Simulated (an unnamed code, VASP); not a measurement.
# HfO2 in two plane-wave programs

Aim: how closely do two programs agree when they are given the same cell, functional and k mesh? The cell is taken from a series of runs on this material, whose earlier steps may have relaxed, scaled, displaced or heated it; both programs get it as it stands.

Calculated with the unnamed code; plane waves, with VASP 6.6.1 beside it; PBEsol.

### 1. Starting point

It takes space group Immm (No. 71, orthorhombic). Conventional cell: a = 3.424 Å, b = 3.661 Å, c = 5.062 Å, α = 90.00°, β = 90.00°, γ = 90.00°. Nearest to O lie 4 Hf at 2.15 to 2.21 Å. Nearest to Hf lie 8 O at 2.15 to 2.21 Å. Farther neighbours and most contacts between anions are not listed.

### 2. The unnamed code: zone-centre phonons, PBEsol, pair 1

The unnamed code runs on its PAW soft_1 files.

Second derivatives magnify differences that forces hide, and they need a tight electronic threshold.

Contents of input.yaml:

```yaml
crystal:
  lattice:
    - [-0.0838130959, 2.5051773703, 2.5311446937]
    - [2.5051773703, -0.0838130959, 2.5311446937]
    - [2.4213642744, 2.4213642744, 0.0]
  atoms:
    - { symbol: O, position: [0.2555296628, 0.2555296628, 0.2444703372] }
    - { symbol: O, position: [0.7444703372, 0.7444703372, 0.7555296628] }
    - { symbol: Hf, position: [0.0, 0.0, 0.0] }
kpoints:
  mp_grid: { grid: [8, 8, 8] }
hamiltonian:
  xc: pbesol
  pseudopotentials: { kind: paw, paw: { folder: soft_1 }, xc_functional: pbe }
scf:
  occupations: { method: fixed }
output:
  eigenvalues: true
phonons:
  method: dfpt
```

Launch:

```sh
dft run input.yaml --threads 4 --pin off --max-ram 10240MiB --backend cpu --events-out ev --progress --plain --runs-dir out
```

Numbers of over 12 decimals in the logs are rounded to 6 here.

The log of the run:

```text
zone centre: on kpoints.mp_grid the ground state, and the responses unless they are solved on pairs of k-points, stand on 150 of the mesh's 512 k-points, reduced under 2 symmetry operations, with k and −k counted as one. Each operation leaves every solved displacement unchanged or reverses it
Engine: dft, aarch64-unknown-linux-gnu
Pseudopotentials: kind: paw
Pseudopotential: O, paw, valence charge 6, recommended cutoff 420 eV (normal), soft_1/O.paw
Pseudopotential: Hf, paw, valence charge 26, recommended cutoff 420 eV (normal), soft_1/Hf.paw
Functional definition: PBEsol
  exchange = pbesol_x
  correlation = pbesol_c
Crystal: 3 atoms, lattice volume = 31.735 Å³
Basis set: ecut = 420 eV, 607 PW (Γ), exchange–correlation on 48×48×48 points (8 copies of the dense FFT grid, shifted against one another)
Bands: 23, of which v1, the nominal top of the filled ones, is band 19 counted from 1 (18 counted from 0)
Symmetry: 8 space group operations
k-points: 150 of 512 (irreducible under 2 space group operations, time reversal used)
Non-local potential: O, projectors of the file, l = 0: 2, l = 1: 2, l = 2: 1
Non-local potential: Hf, projectors of the file, l = 0: 3, l = 1: 2, l = 2: 2, l = 3: 3
PAW form: soft (Blöchl's): semilocal exchange-correlation on the pseudo side does not see the compensation charge
PAW frozen core: O, regenerated for the run's functional, and the local potential with it (the file was generated under x = pbe(κ = 0.804, μ = 0.219515), c = pbe(β = 0.066725))
PAW frozen core: Hf, regenerated for the run's functional, and the local potential with it (the file was generated under x = pbe(κ = 0.804, μ = 0.219515), c = pbe(β = 0.066725))
PAW one-centre angular grid: O, 110 points (default); XC on 64 Gauss nodes
PAW one-centre angular grid: Hf, 590 points (default); XC on 64 Gauss nodes
Initial density: superposition of atomic densities (chi_scale 0.1, normalization cell, long waves kept (reshape's long-wave potential 0.00 eV rms))
Initial wavefunctions: pseudopotential atomic-orbital guess
Functional: x = pbesol(κ = 0.804, μ = 0.123457), c = pbesol(β = 0.046)
SCF iter   1: F=—  HF=-16726.409073 eV  |F-HF|=—  |Δ(HF+E_count)|=         —  Δρ=9.09e-2  dr2=1.94e0  ethr=3.10e-3  ⟨swp⟩=4.0  Hψ=11411  notcnv=0  defer=288
preconditioner: auto → none  [insulator: Δε(μ)=2.955 eV  Ē_g=19.317 eV  n_scr=14 (ndim 8)  ℏωp=39.5 eV  f_vac=0.000  ε∞_Penn≈5.2]
SCF iter   2: F=—  HF=-16725.900431 eV  |F-HF|=—  |Δ(HF+E_count)|=   5.09e-1  Δρ=3.78e-2  dr2=3.92e-1  ethr=3.10e-3  ⟨swp⟩=2.1  Hψ=8104  notcnv=0  defer=260
SCF iter   3: F=—  HF=-16725.824539 eV  |F-HF|=—  |Δ(HF+E_count)|=   7.59e-2  Δρ=2.63e-2  dr2=1.15e-1  ethr=1.03e-3  ⟨swp⟩=2.0  Hψ=6000  notcnv=0  defer=300
SCF iter   4: F=—  HF=-16725.807998 eV  |F-HF|=—  |Δ(HF+E_count)|=   1.65e-2  Δρ=5.83e-3  dr2=4.77e-3  ethr=3.03e-4  ⟨swp⟩=2.8  Hψ=6755  notcnv=0  defer=300
SCF iter   5: F=—  HF=-16725.811057 eV  |F-HF|=—  |Δ(HF+E_count)|=   3.06e-3  Δρ=2.63e-3  dr2=7.37e-4  ethr=1.25e-5  ⟨swp⟩=2.0  Hψ=6873  notcnv=0  defer=300
SCF iter   6: F=—  HF=-16725.811384 eV  |F-HF|=—  |Δ(HF+E_count)|=   3.27e-4  Δρ=2.25e-4  dr2=5.58e-6  ethr=1.94e-6  ⟨swp⟩=2.0  Hψ=5701  notcnv=0  defer=297
SCF iter   7: F=—  HF=-16725.811390 eV  |F-HF|=—  |Δ(HF+E_count)|=   5.59e-6  Δρ=2.20e-5  dr2=9.28e-8  ethr=1.47e-8  ⟨swp⟩=2.1  Hψ=6221  notcnv=0  defer=1
SCF iter   8: F=—  HF=-16725.811391 eV  |F-HF|=—  |Δ(HF+E_count)|=   1.13e-6  Δρ=4.53e-6  dr2=3.18e-9  ethr=2.44e-10  ⟨swp⟩=2.2  Hψ=6340  notcnv=0
SCF iter   9: F=—  HF=-16725.811391 eV  |F-HF|=—  |Δ(HF+E_count)|=   2.50e-9  Δρ=6.75e-7  dr2=7.12e-11  ethr=1.00e-12  ⟨swp⟩=7.5  Hψ=26593  notcnv=0
SCF iter  10: F=-16725.811391 eV  HF=-16725.811391 eV  |F-HF|=0.00e0  |Δ(HF+E_count)|=    0.00e0  Δρ=6.46e-8  dr2=5.98e-13  ethr=1.00e-12  ⟨swp⟩=6.7  Hψ=19239  notcnv=0
SCF 1 converged in 10 iterations: F = -16725.811391 eV  dr2 = 5.98e-13
  greatest PAW one-centre occupation: 0.999 electrons in one spin orbital (limit 2), on the Hf atom at site 2 (counted from 0), in its partial waves of l = 3
DFPT response loops at Γ: preconditioner auto → none (the input reference at scf.mixing.eps_inf says where Resta's filter doesn't serve); β = 0.50; Broyden in place of MSR1
SCF converged after 10 iterations
Free energy (F): -16725.811391 eV
Harris-Foulkes:  -16725.811391 eV  (|F-HF|=0.00e0)
Internal energy: -16725.811391 eV  (E = F + TS)
E sigma→0 (E₀):  -16725.811391 eV
Fermi energy:    15.205906 eV
--- Per-component energies (eV) ---
  E_band       = 22.353914
  E_kinetic    = 743.767878
  E_local      = -6904.945870  (includes V_loc(G=0)·N_el)
  E_nonlocal   = 176.666487
  E_hartree    = 3298.145989
  E_xc         = -406.351359
  E_vxc        = -436.698454  (∫ρ·V_xc dr)
  E_paw        = -7893.087505  (= ΣΔE_a)
  E_vpaw       = -152.729811  (= ΣTr[D̂ρ^β])
  E_aug_tail   = 0.001715  (compensation charges beyond the density's cutoff)
  E_ewald      = -5741.330358
  E_core_change = 1.321632  (= ΣΔE_core)
  E_smearing   = -0.000000  (= −TS)
  E_closure    = 0.000000  (closes the sum)
  Σ components = -16725.811391   (vs F -16725.811391, Δ=0.00e0)
--- Band table (eV; the first three rows and the last of 150) ---
  k-point 0: bands = [... 15 lower, 9.7185, 14.4593, 14.5133, 14.6610, 18.9161, 19.1071, 20.9880, 25.7166]
  k-point 1: bands = [... 15 lower, 10.1481, 14.0072, 14.1678, 14.3091, 19.2992, 19.3886, 21.6155, 25.3423]
  k-point 2: bands = [... 15 lower, 11.1843, 13.0583, 13.6680, 13.6702, 19.7496, 19.9246, 22.2380, 24.8859]
  k-point 149: bands = [... 15 lower, 11.8620, 13.2668, 13.8864, 15.1140, 18.8898, 20.7606, 21.8565, 23.0405]
--- Phonons (Γ-DFPT): 4 representative perturbations + reference, on 150 of 512 k-points (Σ response iterations 15) ---
  k mesh reduced under 2 symmetry operations, with k and −k counted as one. Each operation leaves every solved displacement unchanged or reverses it
  ASR residual: 2.659e-5 → 0.000e0 eV/Å²; symmetrization residual: 1.488e-6 eV/Å²
  ASR residual per site (eV/Å²): 2.66e-5 2.66e-5 1.64e-5
  Γ frequencies (cm⁻¹): 0.00 0.00 0.00 207.77 252.25 279.40 583.29 587.89 599.51
  non-analytic LO–TO correction: not included (Born effective charges unavailable; polar crystals: no LO–TO splitting at Γ)
```

Wall time 12 s (4 threads of Arm Neoverse V2, shared host); peak memory 0.64 GiB.

The column dr2 measures how far the density is from self-consistency, as an energy; F and HF (Harris–Foulkes) agree once it is small.

(Continued in part 2 of 3.)

[Lines on the potential files, build, host, timing and source positions are cut from VASP's logs without a mark.]

[Logs are printed without paths, hosts, clocks, repeated set-up lines and the standing remarks that a program may print on its own settings, such as how far it seeks lower states.]

[Hosts, paths, dates, database ids (printed as entryN), source tags and the programs' standing remarks are cut or masked in the printed files.]

[VASP runs that did not converge can be left out without a line of their own.]
